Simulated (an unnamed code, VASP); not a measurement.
# CsAu in two plane-wave programs

One calculation is typed for both programs; each brings its own data sets and cutoff. How far apart do they land? The cell comes out of the VASP series on this material, whose earlier steps may have relaxed, scaled or displaced it; both programs get it as it stands.

Calculated with the unnamed code; plane waves, with VASP 6.6.1 beside it; relaxation of cell and atoms at LDA.

## Step 1: Set-up

It takes space group Pm-3m (No. 221, cubic). The conventional cell has a = 4.058 Å, b = 4.058 Å, c = 4.058 Å, α = 90.00°, β = 90.00°, γ = 90.00°. Au has 8 Cs at 3.51 Å nearest. Nearest to Cs lie 8 Au at 3.51 Å. Farther neighbours are not listed.

## Step 2: VASP: relaxation of cell and atoms, LDA

The relaxed volume is the usual yardstick between codes: its relative difference is about their pressure difference at one cell divided by the bulk modulus.

Lines of VASP's logs that name or quote its potential files are left out.

INCAR

```
SYSTEM = CsAu
PREC = Accurate
ENCUT = 450
EDIFF = 1E-06
NELM = 100
ISMEAR = 1
SIGMA = 0.15
LREAL = .FALSE.
ALGO = Normal
GGA = CA
NBANDS = 16
LASPH = .TRUE.
LORBIT = 11
LWAVE = .FALSE.
LCHARG = .FALSE.
KPAR = 4
IBRION = 2
NSW = 50
ISIF = 3
EDIFFG = -0.006
```

POSCAR

```
CsAu
1.0
    4.0582595816      0.0000000000      0.0000000000
    0.0000000000      4.0582595816      0.0000000000
    0.0000000000      0.0000000000      4.0582595816
Au Cs
1 1
Direct
    0.0000000000      0.0000000000      0.0000000000
    0.5000000000      0.5000000000      0.5000000000
```

KPOINTS

```
Automatic mesh
0
Gamma
10 10 10
0 0 0
```

PAW data sets: Au and Cs_sv (LDA family, release 64).

Started as:

```console
mpirun -np 4 vasp_std
```

Numbers of over 12 decimals in the logs are rounded to 6 here.

Log:

```text
[banner, memory and clock lines left out]
running    4 mpi-ranks, on    1 nodes
 distrk:  each k-point on    1 cores,    4 groups
 distr:  one band on    1 cores,    1 groups

 POSCAR found type information on POSCAR AuCs
 POSCAR found :  2 types and       2 ions
 LDA part: xc-table for (Slater(with rela. corr.)+CA(PZ))
 , standard interpolation
 POSCAR, INCAR and KPOINTS ok, starting setup
 FFT: planning ... GRIDC
 FFT: planning ... GRID_SOFT
 FFT: planning ... GRID
 WAVECAR not read
 entering main loop
       N       E                     dE             d eps       ncg     rms          rms(c)
DAV:   1     0.102988941512E+03    0.10299E+03   -0.84132E+03  1816   0.961E+02
DAV:   2    -0.168675733257E+01   -0.10468E+03   -0.98306E+02  2320   0.199E+02
DAV:   3    -0.593109626703E+01   -0.42443E+01   -0.42372E+01  2216   0.423E+01
DAV:   4    -0.595890064296E+01   -0.27804E-01   -0.27803E-01  2112   0.369E+00
DAV:   5    -0.595914377884E+01   -0.24314E-03   -0.24314E-03  2360   0.333E-01    0.264E+00
DAV:   6    -0.582923739930E+01    0.12991E+00   -0.33213E-01  1864   0.412E+00    0.970E-01
DAV:   7    -0.580383205135E+01    0.25405E-01   -0.22694E-02  2032   0.963E-01    0.530E-01
DAV:   8    -0.579722199694E+01    0.66101E-02   -0.13485E-02  2096   0.768E-01    0.192E-01
DAV:   9    -0.579711203185E+01    0.10997E-03   -0.87099E-04  1928   0.169E-01    0.163E-02
DAV:  10    -0.579711082665E+01    0.12052E-05   -0.13477E-05  2368   0.252E-02    0.998E-03
DAV:  11    -0.579711155514E+01   -0.72849E-06   -0.26881E-06  2232   0.990E-03
   1 F= -.57971116E+01 E0= -.57971145E+01  d E =-.579711E+01
 curvature:   0.00 expect dE= 0.000E+00 dE for cont linesearch  0.000E+00
 trial: gam= 0.00000 g(F)=  0.000E+00 g(S)=  0.950E-06 ort = 0.000E+00 (trialstep = 0.100E+01)
 search vector abs. value=  0.950E-06
 reached required accuracy - stopping structural energy minimisation
```

From OUTCAR (step 2):

```text
ion  position               nearest neighbor table
   1  0.000  0.000  0.000-
   2  0.500  0.500  0.500-

  LATTYP: Found a simple cubic cell.
 ALAT       =     4.0582595816

 Subroutine GETGRP returns: Found 48 space group operations
 (whereof 48 operations were pure point group operations)

The static configuration has the point symmetry O_h .

 Found     56 irreducible k-points:

   k-points           NKPTS =     56   k-points in BZ     NKDIM =     56   number of bands    NBANDS=     16

   dimension x,y,z NGX =    28 NGY =   28 NGZ =   28
   dimension x,y,z NGXF=    56 NGYF=   56 NGZF=   56

   ENCUT  =  450.0 eV  33.07 Ry    5.75 a.u.   7.02  7.02  7.02*2*pi/ulx,y,z

   NELECT =      20.0000    total number of electrons

 k-points in reciprocal lattice and weights: Automatic mesh
   0.00000000  0.00000000  0.00000000       0.001
   0.10000000  0.00000000  0.00000000       0.006
   0.20000000  0.00000000  0.00000000       0.006
   0.30000000  0.00000000  0.00000000       0.006
   0.40000000  0.00000000  0.00000000       0.006
   0.50000000  0.00000000  0.00000000       0.003
   0.10000000  0.10000000  0.00000000       0.012
   0.20000000  0.10000000  0.00000000       0.024
   0.30000000  0.10000000  0.00000000       0.024
[...]
0.50000000  0.50000000  0.40000000       0.006
   0.50000000  0.50000000  0.50000000       0.001

 average (electrostatic) potential at core
       1 -69.2233       2 -46.9145

 E-fermi :   3.0084

 k-point     1 :       0.0000    0.0000    0.0000
  band No.  band energies     occupation
    ...
      6      -0.1953      2.00000
      7      -0.1953      2.00000
      8       0.3866      2.00000
      9       0.3866      2.00000
     10       0.3866      2.00000
     11       6.7409      0.00000
     12       6.7409      0.00000
     13       9.8675      0.00000
     14       9.8675      0.00000
     15       9.8675      0.00000
    ...

 k-point     2 :       0.1000    0.0000    0.0000
  band No.  band energies     occupation
    ...
      6      -0.1814      2.00000
      7      -0.1308      2.00000
      8       0.3913      2.00000
      9       0.3935      2.00000
     10       0.3935      2.00000
     11       6.7243      0.00000
     12       6.7566      0.00000
     13       9.3810      0.00000
     14       9.3810      0.00000
     15       9.3993      0.00000
    ...

 k-point     3 :       0.2000    0.0000    0.0000
  band No.  band energies     occupation
    ...
      6       0.0232      2.00000
      7       0.0398      2.00000
      8       0.4034      2.00000
      9       0.4131      2.00000
     10       0.4131      2.00000
     11       6.3760      0.00000
     12       6.6790      0.00000
     13       8.5665      0.00000
     14       8.5665      0.00000
     15       9.1634      0.00000
    ...

  Total        0.0036228      0.0036228      0.0036228      0.0000000      0.0000000      0.0000000
  in kB        0.0868427      0.0868427      0.0868427      0.0000000      0.0000000      0.0000000
  external PRESSURE =       0.0868427 kB  Pullay stress =       0.0000000 kB

  energy-cutoff  :      450.00
  volume of cell :       66.84
      direct lattice vectors                 reciprocal lattice vectors
     4.058259582  0.000000000  0.000000000     0.246411049  0.000000000  0.000000000
     0.000000000  4.058259582  0.000000000     0.000000000  0.246411049  0.000000000
     0.000000000  0.000000000  4.058259582     0.000000000  0.000000000  0.246411049

 POSITION                                       TOTAL-FORCE (eV/Angst)
 -----------------------------------------------------------------------------------
      0.00000      0.00000      0.00000         0.000000      0.000000      0.000000
      2.02913      2.02913      2.02913         0.000000      0.000000      0.000000
 -----------------------------------------------------------------------------------
    total drift:                                0.000000      0.000000      0.000000

  FREE ENERGIE OF THE ION-ELECTRON SYSTEM (eV)
  ---------------------------------------------------
  free  energy   TOTEN  =        -5.7971115551 eV

  energy  without entropy=       -5.7971203473  energy(sigma->0) =       -5.79711449

 reached required accuracy - stopping structural energy minimisation

 total charge
# of ion       s       p       d       tot
------------------------------------------
    1        0.841   0.030   8.795   9.667
    2        1.840   4.641   0.075   6.555
--------------------------------------------------
tot          2.681   4.671   8.870  16.222

[... 3 further parts left out ...]
```

Methfessel-Paxton smearing is not meant for a cell with a gap. The run keeps the 48 symmetry operations of its start, so it cannot find a distortion of lower symmetry.

## Step 3: unnamed code: relaxation of cell and atoms, LDA

The unnamed code runs on its default PAW (the set named soft_2) files.

The same cell, functional (in two slightly different forms), mesh and smearing now go to the unnamed code, which takes its cutoff from its data sets.

input.yaml

```yaml
crystal:
  lattice:
    - [4.0582595816, 0.0, 0.0]
    - [0.0, 4.0582595816, 0.0]
    - [0.0, 0.0, 4.0582595816]
  atoms:
    - { symbol: Au, position: [0.0, 0.0, 0.0] }
    - { symbol: Cs, position: [0.5, 0.5, 0.5] }
hamiltonian:
  xc: lda
  pseudopotentials: { kind: paw }
kpoints:
  mp_grid: { grid: [10, 10, 10] }
scf:
  occupations: { method: methfessel_paxton, width: 0.15 }
relax:
  f_tol: 0.01
  max_steps: 60
  cell: { stress_tol: 0.05 }
output:
  forces: true
  stress: true
```

Started as:

```console
dft run input.yaml --threads 4 --pin off --max-ram 9216MiB --backend cpu --events-out ev --progress --plain --runs-dir out
```

Log:

```text
Engine: dft, aarch64-unknown-linux-gnu
Pseudopotentials: kind: paw
Pseudopotential: Au, paw, valence charge 19, recommended cutoff 420 eV (normal), Au.paw
Pseudopotential: Cs, paw, valence charge 9, recommended cutoff 420 eV (normal), Cs.paw
Functional definition: SPW92
  exchange = slater_x
  correlation = pw_c
Crystal: 2 atoms, lattice volume = 66.837 Å³
Basis set: ecut = 420 eV, 1309 PW (Γ)
Bands: 18, of which v1, the nominal top of the filled ones, is band 14 counted from 1 (13 counted from 0)
Symmetry: 48 space group operations
Space group: Pm-3m (ITA 221), of the structure as read, at distance tolerance 4.1e-5 Å
k-points: 56 of 1000
Non-local potential: Au, projectors of the file, l = 0: 3, l = 1: 2, l = 2: 2, l = 3: 1
Non-local potential: Cs, projectors of the file, l = 0: 3, l = 1: 2, l = 2: 2, l = 3: 2
PAW form: soft (Blöchl's): semilocal exchange-correlation on the pseudo side does not see the compensation charge
PAW frozen core: Au, regenerated for the run's functional, and the local potential with it (the file was generated under x = pbe(κ = 0.804, μ = 0.219515), c = pbe(β = 0.066725))
PAW frozen core: Cs, regenerated for the run's functional, and the local potential with it (the file was generated under x = pbe(κ = 0.804, μ = 0.219515), c = pbe(β = 0.066725))
PAW one-centre angular grid: Au, 590 points (default); XC on 64 Gauss nodes
PAW one-centre angular grid: Cs, 194 points (default); XC on 64 Gauss nodes
Initial density: superposition of atomic densities (neutral atoms: chi_scale 0, normalization atom), corrected by the library's trained network
Initial wavefunctions: pseudopotential atomic-orbital guess
Functional: x = slater, c = lda
SCF iter   1: F=—  HF=-18370.198360 eV  |F-HF|=—  |Δ(HF+E_count)|=         —  Δρ=3.99e-3  dr2=8.05e-3  ethr=1.77e-3  ⟨swp⟩=5.4  Hψ=4962  notcnv=0
preconditioner: auto → Resta (q_TF=auto, 2.360 Å⁻¹)  ε∞=6.3  [insulator: Δε(μ)=0.681 eV  Ē_g=8.395 eV  σ=0.150 eV  W_gap=1.01  n_scr=18 (ndim 8)  ℏωp=19.3 eV  f_vac=0.000  D(μ)=-0.00/eV (n_scr^D=0)  ε∞_Penn≈6.3]
SCF iter   2: F=—  HF=-18370.196728 eV  |F-HF|=—  |Δ(HF+E_count)|=   1.63e-3  S|Δr|=    0.00e0  Δρ=2.06e-3  dr2=1.70e-3  ethr=2.88e-5  ⟨swp⟩=2.5  Hψ=1865  notcnv=0
SCF iter   3: F=—  HF=-18370.196241 eV  |F-HF|=—  |Δ(HF+E_count)|=   4.88e-4  S|Δr|=    0.00e0  Δρ=4.37e-4  dr2=1.40e-4  ethr=6.07e-6  ⟨swp⟩=1.8  Hψ=1642  notcnv=0
SCF iter   4: F=—  HF=-18370.196212 eV  |F-HF|=—  |Δ(HF+E_count)|=   2.84e-5  S|Δr|=    0.00e0  Δρ=1.06e-4  dr2=9.57e-6  ethr=5.00e-7  ⟨swp⟩=2.6  Hψ=1593  notcnv=0
SCF iter   5: F=—  HF=-18370.196210 eV  |F-HF|=—  |Δ(HF+E_count)|=   2.49e-6  S|Δr|=    0.00e0  Δρ=2.98e-5  dr2=6.28e-7  ethr=3.42e-8  ⟨swp⟩=2.0  Hψ=1525  notcnv=0
SCF iter   6: F=-18370.196210 eV  HF=-18370.196210 eV  |F-HF|=2.33e-8  |Δ(HF+E_count)|=   6.89e-8  S|Δr|=    0.00e0  Δρ=6.47e-6  dr2=3.86e-8  ethr=3.57e-10  ⟨swp⟩=4.9  Hψ=3542  notcnv=0
SCF 1 converged in 6 iterations: F = -18370.196210 eV  dr2 = 3.86e-8
  greatest PAW one-centre occupation: 1.002 electrons in one spin orbital (limit 2), on the Au atom at site 0 (counted from 0), in its partial waves of l = 0
relax step   1: F+E_penalty+E_count = -18370.19620976 eV  Δ(F+E_penalty+E_count) = +0.000e0 eV  max|allowed force component| = 2.892e-30 eV/Å  Δτ_max = 0.0000 Å  P = -0.206 GPa  Ω = 66.837 Å³  (6 SCF iters, dr2 threshold 1.00e-7 eV, accepted)
[...]
relax step   2: F+E_penalty+E_count = -18370.19655765 eV  Δ(F+E_penalty+E_count) = -3.479e-4 eV  max|allowed force component| = 3.533e-31 eV/Å  Δτ_max = 0.0000 Å  P = -0.101 GPa  Ω = 66.492 Å³  energy of the carried Pulay correction = +1.634e-5 eV  (5 SCF iters, dr2 threshold 1.06e-7 eV, accepted)
[...]
relax step   3: F+E_penalty+E_count = -18370.19667594 eV  Δ(F+E_penalty+E_count) = -1.183e-4 eV  max|allowed force component| = 6.574e-31 eV/Å  Δτ_max = 0.0000 Å  P = +0.002 GPa  Ω = 66.164 Å³  energy of the carried Pulay correction = +3.195e-5 eV  (5 SCF iters, dr2 threshold 2.55e-8 eV, accepted)
[...]
relax step   4: F+E_penalty+E_count = -18370.19664024 eV  Δ(F+E_penalty+E_count) = +3.570e-5 eV  max|allowed force component| = 7.889e-31 eV/Å  Δτ_max = 0.0000 Å  P = +0.002 GPa  Ω = 66.164 Å³  stress off target by 2.35e-3 GPa  SCF on the basis re-selected at this cell (its energy is not comparable with the rows above)  (6 SCF iters)
basis re-selected at this cell: Δ(F+E_penalty+E_count) = +3.570e-5 eV, ΔP = +0.001 GPa vs the last step (what re-selecting the basis moved, of the pressure what is left beyond the Pulay correction that the steps carried, after the strain that the cell walked since its last selection, with what the two solves' SCF thresholds leave and, on support functions, any second-order correction that the steps lacked; it is no m [...]
SCF converged after 6 iterations
Stability not checked: this state was not tested for a lower state beside it, because cold or Methfessel-Paxton smearing, or corrected tetrahedra, fill the levels in a way that the test cannot read (fill_not_monotonic; see scf.lower_state_search)
Free energy (F): -18370.196640 eV
Harris-Foulkes:  -18370.196640 eV  (|F-HF|=7.28e-12)
Internal energy: -18370.196648 eV  (E = F + TS)
E sigma→0 (E₀):  -18370.196642 eV
Entropy (-TS):   0.000008 eV (0.004 meV/atom)
Fermi energy:    8.987079 eV
Step filling:    the computed levels leave a gap of 0.6832 eV = 4.6 smearing widths at the electron count; against every level under it full and every level over it empty, smearing changes F+E_penalty+E_count by +6.81e-4 meV and its σ→0 estimate by -1.20e-3 meV
--- Per-component energies (eV) ---
  E_band       = -418.359560
  E_kinetic    = 752.640784
  E_local      = -3088.500226  (includes V_loc(G=0)·N_el)
  E_nonlocal   = 113.156683
  E_hartree    = 1300.065417
  E_xc         = -400.337956
  E_vxc        = -402.687741  (∫ρ·V_xc dr)
  E_paw        = -14327.376590  (= ΣΔE_a)
  E_vpaw       = -393.101382  (= ΣTr[D̂ρ^β])
  E_aug_tail   = 0.001289  (compensation charges beyond the density's cutoff)
  E_ewald      = -2720.639323
  E_core_change = 0.793274  (= ΣΔE_core)
  E_smearing   = 0.000008  (= −TS)
  E_closure    = 0.000000  (closes the sum)
  Σ components = -18370.196640   (vs F -18370.196640, Δ=0.00e0)
--- Forces (eV/Å), atoms counted from 1 ---
  atom   1  Au    -0.00000000     0.00000000    -0.00000000
  atom   2  Cs     0.00000000     0.00000000    -0.00000000
  max |Σ_I F_I| component: 1.45e-30 eV/Å
--- Stress (GPa, compression-positive) ---
        0.002345       0.000000       0.000000
       -0.000000       0.002345      -0.000000
        0.000000      -0.000000       0.002345
  P = ⅓ Tr σ = 0.0023 GPa (0.023 kbar)
--- Relaxed structure (3 steps of the walk, 3 accepted, 1 SCFs on fresh bases) ---
  F+E_penalty+E_count = -18370.19664024 eV   max|allowed force component| = 7.889e-31 eV/Å   (the final SCF, on the basis selected at the relaxed cell)
  cell:  # Å, volume = 66.1636 Å³
    - [4.044576, 0, 0]
    - [0, 4.044576, 0.0]
    - [0, 0.0, 4.044576]
  atoms:
    - { symbol: Au, position: [0, 0, 0] }
    - { symbol: Cs, position: [0.500000, 0.500000, 0.500000] }
```

Run time: 5.8 s. Hardware: 4 threads of Arm Neoverse N1, shared host; peak memory 0.4 GiB; 21 s of CPU time.

## Step 4: Differences

Known differences besides the PAW data sets themselves: the two LDA forms differ slightly; both relaxations stop at a tolerance, which leaves soft axes loose, and VASP keeps its plane-wave basis; the data sets hold 28 valence electrons in the unnamed code (default PAW (the set named soft_2) files) and 20 in VASP; the cutoff is 420 eV in the unnamed code and 450 eV in VASP; the unnamed code makes its cores anew for this functional, VASP keeps those of its LDA data sets; the unnamed code adds a Pulay correction to the stress that steers its cell, VASP none. Total energies have different zeros and are not compared.

The two programs side by side:

```
                                         quantity  unnamed  VASP  difference
                                      volume (Å³)   66.16  66.84     -1.01 %
edge a after relaxation, in the typed setting (Å)   4.045  4.058     -0.34 %
```

The walks stopped with 0.00 GPa left in the unnamed code and 0.01 GPa in VASP; each walk ends within a tolerance, so the volume difference is uncertain by about these residues over the bulk modulus, most in soft cells.

## Step 5: Summary of results

```
difference in volume (relaxation of cell and atoms, LDA) : -1.0 %
```

**Reading.** The difference in volume is -1.0 % (relaxation of cell and atoms, LDA), within the 1.2 % picked in this series as the mark of a large difference, as far as the stopping tolerances let one tell. How closely two codes agree says nothing of how well the functional describes the real material.

[Lines on the potential files, build, host, timing and source positions are cut from VASP's logs without a mark.]

[Logs are printed without paths, hosts, clocks, repeated set-up lines and the standing remarks that a program may print on its own settings, such as how far it seeks lower states.]

[Hosts, paths, dates, database ids (printed as entryN), source tags and the programs' standing remarks are cut or masked in the printed files.]
